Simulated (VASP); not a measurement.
# SrAsPt in VASP: further runs

SrAsPt is run at these levels: PBEsol; tasks: single point.

Everything below comes from runs of VASP 6.6.1. Logs are shortened: lines on timing, memory, paths and dates and some standing lists are left out, and cuts for length are marked.

### Step 1. The cell of the first run

Symmetry: P6_3/mmc, No. 194, hexagonal system. Conventional cell: a = 4.258 Å, b = 4.258 Å, c = 9.063 Å, α = 90.00°, β = 90.00°, γ = 120.00°. Within 4.6 Å of Sr (site symmetry -3m) lie 6 As at 3.34 Å and 6 Pt at 3.34 Å and 8 Sr at 4.26 to 4.53 Å. As (site symmetry -6m2) has 3 Pt at 2.46 Å within 3.2 Å. Within 3.2 Å of Pt (site symmetry -6m2) lie 3 As at 2.46 Å.

### Step 2. Single point, PBEsol

Input file INCAR:

```
SYSTEM = SrAsPt
PREC = Accurate ; ENCUT = 500
EDIFF = 1E-6 ; ISMEAR = 1
SIGMA = 0.1 ; LREAL = .FALSE.
LASPH = .TRUE. ; NELM = 120
ALGO = Normal ; ISIF = 2
LWAVE = .FALSE. ; LCHARG = .TRUE.
GGA = PS ; LELF = .TRUE.
LVHAR = .TRUE. ; NBANDS = 34
GGA_COMPAT = .FALSE.
```

Input file KPOINTS:

```
regular mesh
0
G
  7 7 3
  0 0 0
```

Input file POSCAR:

```
SrAsPt
1.0
    4.2575144100      0.0000000000      0.0000000000
   -2.1287572000      3.6871156400      0.0000000000
    0.0000000000      0.0000000000      9.0634963100
Sr As Pt
2 2 2
Direct
    0.0000000000      0.0000000000      0.4999999994
    0.0000000000      0.0000000000      0.0000000000
    0.3333333288      0.6666666685      0.7499999997
    0.6666666699      0.3333333288      0.2500000003
    0.3333333288      0.6666666685      0.2500000003
    0.6666666699      0.3333333288      0.7499999997
```

Potentials or basis: VASP PAW PBE potentials, release 64 (Sr_sv, As, Pt).

Run with:

```bash
$ cat potpaw_PBE.64/Sr_sv/POTCAR potpaw_PBE.64/As/POTCAR potpaw_PBE.64/Pt/POTCAR > POTCAR
$ mpirun -np 1 vasp_std > vasp.out
```

OUTCAR:

```text
SYSTEM = SrAsPt
   PREC = Accurate
   ENCUT = 500
   EDIFF = 1E-6
   ISMEAR = 1
   LREAL = .FALSE.
   LASPH = .TRUE.
   NELM = 120
   ISIF = 2
   GGA = PS

 ion  position               nearest neighbor table
   1  0.000  0.000  0.500-   4 3.34   5 3.34   6 3.34   3 3.34   5 3.34   4 3.34   5 3.34   4 3.34
                             3 3.34   6 3.34   3 3.34   6 3.34   2 4.53   2 4.53
   2  0.000  0.000  0.000-   4 3.34   6 3.34   5 3.34   3 3.34   3 3.34   5 3.34   4 3.34   6 3.34
                             3 3.34   5 3.34   4 3.34   6 3.34   1 4.53   1 4.53
   3  0.333  0.667  0.750-   6 2.46   6 2.46   6 2.46   1 3.34   2 3.34   2 3.34   1 3.34   2 3.34
                             1 3.34
   4  0.667  0.333  0.250-   5 2.46   5 2.46   5 2.46   1 3.34   2 3.34   1 3.34   1 3.34   2 3.34
                             2 3.34
   5  0.333  0.667  0.250-   4 2.46   4 2.46   4 2.46   1 3.34   2 3.34   1 3.34   1 3.34   2 3.34
                             2 3.34
   6  0.667  0.333  0.750-   3 2.46   3 2.46   3 2.46   1 3.34   2 3.34   1 3.34   2 3.34   1 3.34
                             2 3.34

  LATTYP: Found a hexagonal cell.
 ALAT       =     4.2575144100
 C/A-ratio  =     2.1288234019

  Lattice vectors:

 A1 = (   4.2575144100,   0.0000000000,   0.0000000000)
 A2 = (  -2.1287572000,   3.6871156400,   0.0000000000)
 A3 = (   0.0000000000,   0.0000000000,   9.0634963100)

Analysis of symmetry for initial positions (statically):
=====================================================================
 Subroutine PRICEL returns:
 Original cell was already a primitive cell.

 Routine SETGRP: Setting up the symmetry group for a
 hexagonal supercell.

 Subroutine GETGRP returns: Found 24 space group operations
 (whereof 12 operations were pure point group operations)
 out of a pool of 24 trial point group operations.

The static configuration has the point symmetry D_3d.
 The point group associated with its full space group is D_6h.

Analysis of symmetry for dynamics (positions and initial velocities):
=====================================================================
 Subroutine PRICEL returns:
 Original cell was already a primitive cell.

 Routine SETGRP: Setting up the symmetry group for a
 hexagonal supercell.

 Subroutine GETGRP returns: Found 24 space group operations
 (whereof 12 operations were pure point group operations)
 out of a pool of 24 trial point group operations.

The dynamic configuration has the point symmetry D_3d.
 The point group associated with its full space group is D_6h.

 Subroutine INISYM returns: Found 24 space group operations
 (whereof 12 operations are pure point group operations),
 and found     1 'primitive' translations

----------------------------------------------------------------------------------------

                                     Primitive cell

  volume of cell :     142.2783

  direct lattice vectors                    reciprocal lattice vectors
     4.257514410  0.000000000  0.000000000     0.234878829  0.135607355  0.000000000
    -2.128757200  3.687115640  0.000000000     0.000000000  0.271214710  0.000000000
     0.000000000  0.000000000  9.063496310     0.000000000  0.000000000  0.110332698

  length of vectors
     4.257514410  4.257514411  9.063496310     0.271214710  0.271214710  0.110332698

  position of ions in fractional coordinates (direct lattice)
     0.000000000  0.000000000  0.499999999
     0.000000000  0.000000000  0.000000000
     0.333333329  0.666666668  0.750000000
     0.666666670  0.333333329  0.250000000
     0.333333329  0.666666668  0.250000000
     0.666666670  0.333333329  0.750000000

  ion indices of the primitive-cell ions
   primitive index   ion index
                 1           1
                 2           2
                 3           3
                 4           4
                 5           5
                 6           6

----------------------------------------------------------------------------------------

 KPOINTS: regular mesh

Automatic generation of k-mesh.
 Grid dimensions read from file:
 generate k-points for:    7    7    3

 Generating k-lattice:

  Cartesian coordinates                     Fractional coordinates (reciprocal lattice)
     0.033554118  0.019372479  0.000000000     0.142857143  0.000000000  0.000000000
     0.000000000  0.038744959  0.000000000     0.000000000  0.142857143  0.000000000
     0.000000000  0.000000000  0.036777566     0.000000000  0.000000000  0.333333333

  Length of vectors
     0.038744959  0.038744959  0.036777566

  Shift w.r.t. Gamma in fractional coordinates (k-lattice)
     0.000000000  0.000000000  0.000000000

 Subroutine IBZKPT returns following result:
 ===========================================

 Found     16 irreducible k-points:

 Following reciprocal coordinates:
            Coordinates               Weight
  0.000000  0.000000  0.000000      1.000000
  0.142857  0.000000  0.000000      6.000000
  0.285714  0.000000  0.000000      6.000000
  0.428571  0.000000  0.000000      6.000000
  0.142857  0.142857  0.000000      6.000000
  0.285714  0.142857  0.000000     12.000000
[... 8 lines left out ...]
  0.428571  0.142857  0.333333     12.000000
  0.285714  0.285714  0.333333     12.000000
   k-points           NKPTS =     16   k-points in BZ     NKDIM =     16   number of bands    NBANDS=     34
   number of dos      NEDOS =    301   number of ions     NIONS =      6
   total plane-waves  NPLWV =  71680
   dimension x,y,z NGX =    32 NGY =   32 NGZ =   70
   dimension x,y,z NGXF=    64 NGYF=   64 NGZF=  140
   ions per type =               2   2   2
   NGX,Y,Z   is equivalent  to a cutoff of  12.50, 12.50, 12.84 a.u.
   NGXF,Y,Z  is equivalent  to a cutoff of  24.99, 24.99, 25.68 a.u.
 SYSTEM =  SrAsPt
   PREC   = accura    normal or accurate (medium, high low for compatibility)
   ISTART =      0    job   : 0-new  1-cont  2-samecut
   ICHARG =      2    charge: 1-file 2-atom 10-const
   ISPIN  =      1    spin polarized calculation?
   LNONCOLLINEAR =      F non collinear calculations
   LSORBIT =      F    spin-orbit coupling
   LASPH  =      T    aspherical Exc in radial PAW
   ENCUT  =  500.0 eV  36.75 Ry    6.06 a.u.   7.76  7.76 16.52*2*pi/ulx,y,z
   NELM   =    120;   NELMIN=  2; NELMDL= -5     # of ELM steps
   EDIFF  = 0.1E-05   stopping-criterion for ELM
   LREAL  =      F    real-space projection
   EDIFFG = 0.1E-04   stopping-criterion for IOM
   NSW    =      0    number of steps for IOM
   IBRION =     -1    ionic relax: 0-MD 1-quasi-New 2-CG
   NFREE  =      0    steps in history (QN), initial steepest desc. (CG)
   ISIF   =      2    stress and relaxation
   ISYM   =      2    0-nonsym 1-usesym 2-fastsym
   POTIM  = 0.5000    time-step for ionic-motion
   TEBEG  =    0.0;   TEEND  =   0.0 temperature during run
   PSTRESS=    0.0 pullay stress
   NELECT =      50.0000    total number of electrons
   NUPDOWN=      -1.0000    fix difference up-down
   EMIN   =  10.00;   EMAX   =-10.00  energy-range for DOS
   EFERMI =   0.00;   METHOD = LEGACY
   ISMEAR =     1;   SIGMA  =   0.10  broadening in eV -4-tet -1-fermi 0-gaus
   EFERMI_NEDOS =   21; number of points for ismear=-14 and -15
   IALGO  =     38    algorithm
   IMIX   =      4    mixing-type and parameters
     AMIX     =   0.40;   BMIX     =  1.00
     AMIX_MAG =   1.60;   BMIX_MAG =  1.00
  volume/ion in A,a.u.               =      23.71       160.02
  Fermi-wavevector in a.u.,A,eV,Ry     =   1.155275  2.183153 18.159148  1.334660
  Thomas-Fermi vector in A             =   2.291905
   LORBIT       =      0    0 simple, 1 ext, 2 COOP (PROOUT), +10 PAW based schemes
   GGA     = PS    functional components
   LHFCALC =     F    Hartree Fock is set to
   AEXX    =    0.0000 exact exchange contribution
   IVDW    =     0    specifies the selected vdW correction
   LEPSILON=     F    determine dielectric tensor
   LRPA    =     F    only Hartree local field effects (RPA)
 non-spin polarized calculation
 Methfessel and Paxton  Order N= 1 SIGMA  =   0.10
  energy-cutoff  :      500.00
  volume of cell :      142.28
 maximum number of plane-waves:      3663
 NGX is ok and might be reduce to    32
   NGX = 15   NGY = 15   NGZ = 33

 number of electron      49.9999998 magnetization

 Free energy of the ion-electron system (eV)
  ---------------------------------------------------
  ext. energy  EPLUGINS =         0.00000000
  ---------------------------------------------------
  free energy    TOTEN  =       -33.78529801 eV

  energy without entropy =      -33.78593929  energy(sigma->0) =      -33.78551177

 E-fermi :   4.8393     XC(G=0): -10.2838

 val. band max:        4.8182094680   @ k =   0.4286   0.1429   0.3333
 cond. band min:       4.8416994136   @ k =   0.2857   0.0000   0.3333
 fundamental gap:      0.0234899456
 Fermi energy:         4.8393234881

 k-point     1 :       0.0000    0.0000    0.0000
  band No.  band energies     occupation
      1     -29.9824      2.00000
      2     -29.9789      2.00000
      3     -12.2136      2.00000
      4     -12.0358      2.00000
      5     -11.9904      2.00000
      6     -11.9904      2.00000
[... 26 lines left out ...]
     33       8.8473      0.00000
     34       8.8473      0.00000

 k-point     2 :       0.1429    0.0000    0.0000
  band No.  band energies     occupation
      1     -29.9802      2.00000
      2     -29.9769      2.00000
      3     -12.1912      2.00000
      4     -12.0364      2.00000
      5     -12.0307      2.00000
      6     -12.0185      2.00000
[... 26 lines left out ...]
     33       9.5069      0.00000
     34       9.6400      0.00000

 k-point     3 :       0.2857    0.0000    0.0000
  band No.  band energies     occupation
      1     -29.9751      2.00000
      2     -29.9723      2.00000
      3     -12.1428      2.00000
      4     -12.1336      2.00000
      5     -12.0996      2.00000
      6     -12.0184      2.00000
[... 26 lines left out ...]
     33       9.4292      0.00000
     34       9.9604      0.00000

 k-point     4 :       0.4286    0.0000    0.0000
  band No.  band energies     occupation
      1     -29.9711      2.00000
      2     -29.9686      2.00000
      3     -12.2090      2.00000
      4     -12.1631      2.00000
      5     -12.1031      2.00000
      6     -12.0321      2.00000
[... 26 lines left out ...]
     33       9.9387      0.00000
     34      10.3459      0.00000

 k-point     5 :       0.1429    0.1429    0.0000
  band No.  band energies     occupation
      1     -29.9765      2.00000
      2     -29.9735      2.00000
      3     -12.1555      2.00000
      4     -12.1016      2.00000
      5     -12.0720      2.00000
      6     -12.0227      2.00000
[... 325 lines left out ...]
 k-point    14 :       0.2857    0.1429    0.3333
  band No.  band energies     occupation
      1     -29.9714      2.00000
      2     -29.9700      2.00000
      3     -12.1644      2.00000
      4     -12.1455      2.00000
      5     -12.0857      2.00000
      6     -12.0462      2.00000
[... 26 lines left out ...]
     33       9.9064      0.00000
     34      10.7057      0.00000

 k-point    15 :       0.4286    0.1429    0.3333
  band No.  band energies     occupation
      1     -29.9694      2.00000
      2     -29.9682      2.00000
      3     -12.1928      2.00000
      4     -12.1714      2.00000
      5     -12.0722      2.00000
      6     -12.0598      2.00000
[... 26 lines left out ...]
     33      10.6089      0.00000
     34      10.6997      0.00000

 k-point    16 :       0.2857    0.2857    0.3333
  band No.  band energies     occupation
      1     -29.9689      2.00000
      2     -29.9677      2.00000
      3     -12.1617      2.00000
      4     -12.1443      2.00000
      5     -12.1021      2.00000
      6     -12.0921      2.00000
[... 26 lines left out ...]
     33      10.2494      0.00000
     34      10.3837      0.00000

------------------------ aborting loop because EDIFF is reached ----------------------------------------

  FORCE on cell =-STRESS in cart. coord.  units (eV):
  Direction    XX          YY          ZZ          XY          YZ          ZX
  --------------------------------------------------------------------------------------
  -------------------------------------------------------------------------------------
  Total       -1.6117021     -1.6117022     -1.2754614     -0.0000000      0.0000000      0.0000000
  in kB      -18.1491680    -18.1491680    -14.3628046     -0.0000000      0.0000000      0.0000000
  external PRESSURE =     -16.8870469 kB  Pullay stress =       0.0000000 kB

 VOLUME and BASIS-vectors are now :
 -----------------------------------------------------------------------------
  energy-cutoff  :      500.00
  volume of cell :      142.28
      direct lattice vectors                 reciprocal lattice vectors
     4.257514410  0.000000000  0.000000000     0.234878829  0.135607355  0.000000000
    -2.128757200  3.687115640  0.000000000     0.000000000  0.271214710  0.000000000
     0.000000000  0.000000000  9.063496310     0.000000000  0.000000000  0.110332698

 POSITION                                       TOTAL-FORCE (eV/Angst)
 -----------------------------------------------------------------------------------
      0.00000      0.00000      4.53175         0.000000      0.000000     -0.000000
      0.00000      0.00000      0.00000         0.000000      0.000000     -0.000000
     -0.00000      2.45808      6.79762         0.000000     -0.000000      0.000000
      2.12876      1.22904      2.26587        -0.000000      0.000000      0.000000
     -0.00000      2.45808      2.26587        -0.000000      0.000000      0.000000
      2.12876      1.22904      6.79762        -0.000000      0.000000     -0.000000
 -----------------------------------------------------------------------------------
    total drift:                               -0.000000      0.000004      0.000003

  FREE ENERGIE OF THE ION-ELECTRON SYSTEM (eV)
  ---------------------------------------------------
  free  energy   TOTEN  =       -33.7852980079 eV

  energy  without entropy=      -33.7859392870  energy(sigma->0) =      -33.78551177
```

Run time: 35 s. Hardware: 1 thread of Intel Xeon 6975P-C (Granite Rapids), shared host; peak memory 0.29 GiB.

What came out:

```yaml
Free_energy: -33.7853 eV
Pressure: -1.7 GPa
Band_gap_on_the_k_mesh: zero (bands 25 and 26 overlap by 1.92 eV)
```

Levels at points of the mesh, in eV from the Fermi level:
```tsv
k point	band 21	band 22	band 23	band 24	band 25	band 26	band 27	band 28	band 29	band 30
(0.00, 0.00, 0.00)	-2.27	-1.53	0.89	1.39	1.39	1.46	2.37	2.46	2.46	3.77
```

Caveat: the PAW data sets were made with another functional, which shifts forces and pressure a little; spin-orbit coupling is left out, which moves the levels of the heavy elements.

(Continued in part 2 of 2.)
